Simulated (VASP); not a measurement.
## Sn2Pt: relaxation of cell and atoms with PBEsol

Sn2Pt:

```
Pt Sn
1.0
     0.00000    3.21250    3.21250
     3.21250    0.00000    3.21250
     3.21250    3.21250    0.00000
Pt Sn
1 2
Cartesian
  0.0000 0.0000 0.0000
  4.8187 4.8187 4.8187
  1.6062 1.6062 1.6062
```

```yaml
Program: VASP 6.6.1
Task: relaxation of cell and atoms
Functional: PBEsol
Potentials_or_basis: VASP PAW PBE potentials, release 64 (Pt, Sn_d)
Cutoff: 600 eV
k_mesh: 6 × 6 × 6
Occupations: fermi-dirac, width 0.05 eV
Spin: no spin polarisation
Ladder: gaps
Further_INCAR_settings: ALGO = Fast; EDIFF = 1e-06; IBRION = 2; EDIFFG = -0.005; NSW = 40; ISIF = 3
```

```yaml
Relaxed_volume: 22.44 Å³/atom
Relaxed_cell: a = 4.566 Å, b = 4.566 Å, c = 4.566 Å, α = 60.00°, β = 60.00°, γ = 60.00°
Space_group_after_relaxing_to_0.05_Å: Fm-3m (No. 225)
Energy_gained_by_relaxing: 1.6 meV/atom
Ionic_steps: 3
Pressure_after_relaxing: 0.0 GPa
Band_gap_on_the_k_mesh: none (metal or under the smearing width)
```

Step by step:
```csv
step,energy change (eV),largest force (eV/Å),pressure (GPa),volume (Å³)
1,0.0000,0.0000,1.53,66.31
2,-0.0003,0.0000,-1.38,68.36
3,-0.0049,0.0000,0.01,67.33
```

Final structure:
```
Pt Sn
1.0
     0.00000    3.22893    3.22893
     3.22893    0.00000    3.22893
     3.22893    3.22893    0.00000
Pt Sn
1 2
Direct
  0.00000 0.00000 0.00000
  0.75000 0.75000 0.75000
  0.25000 0.25000 0.25000
```

Levels at points of the mesh, in eV from the Fermi level:
| k point | band 17 | band 18 | band 19 | band 20 | band 21 | band 22 |
| --- | --- | --- | --- | --- | --- | --- |
| (0.00, 0.00, 0.00) | -2.90 | 2.44 | 2.44 | 2.44 | 2.77 | 2.77 |
| (0.50, 0.00, 0.00) | -3.47 | -0.58 | -0.58 | 0.78 | 0.96 | 2.81 |
| (0.50, 0.50, 0.00) | -3.40 | -3.27 | -3.27 | -0.54 | 2.13 | 7.10 |

Wall time 76 s on 1 thread of Intel(R) Xeon(R) Platinum 8375C CPU @ 2.90GHz (Ice Lake) (shared host), peak memory 0.23 GiB.

Caveat: the PAW data sets were made with another functional, which shifts forces and pressure a little. The run has no spin-orbit coupling, so splittings on Pt are missing.
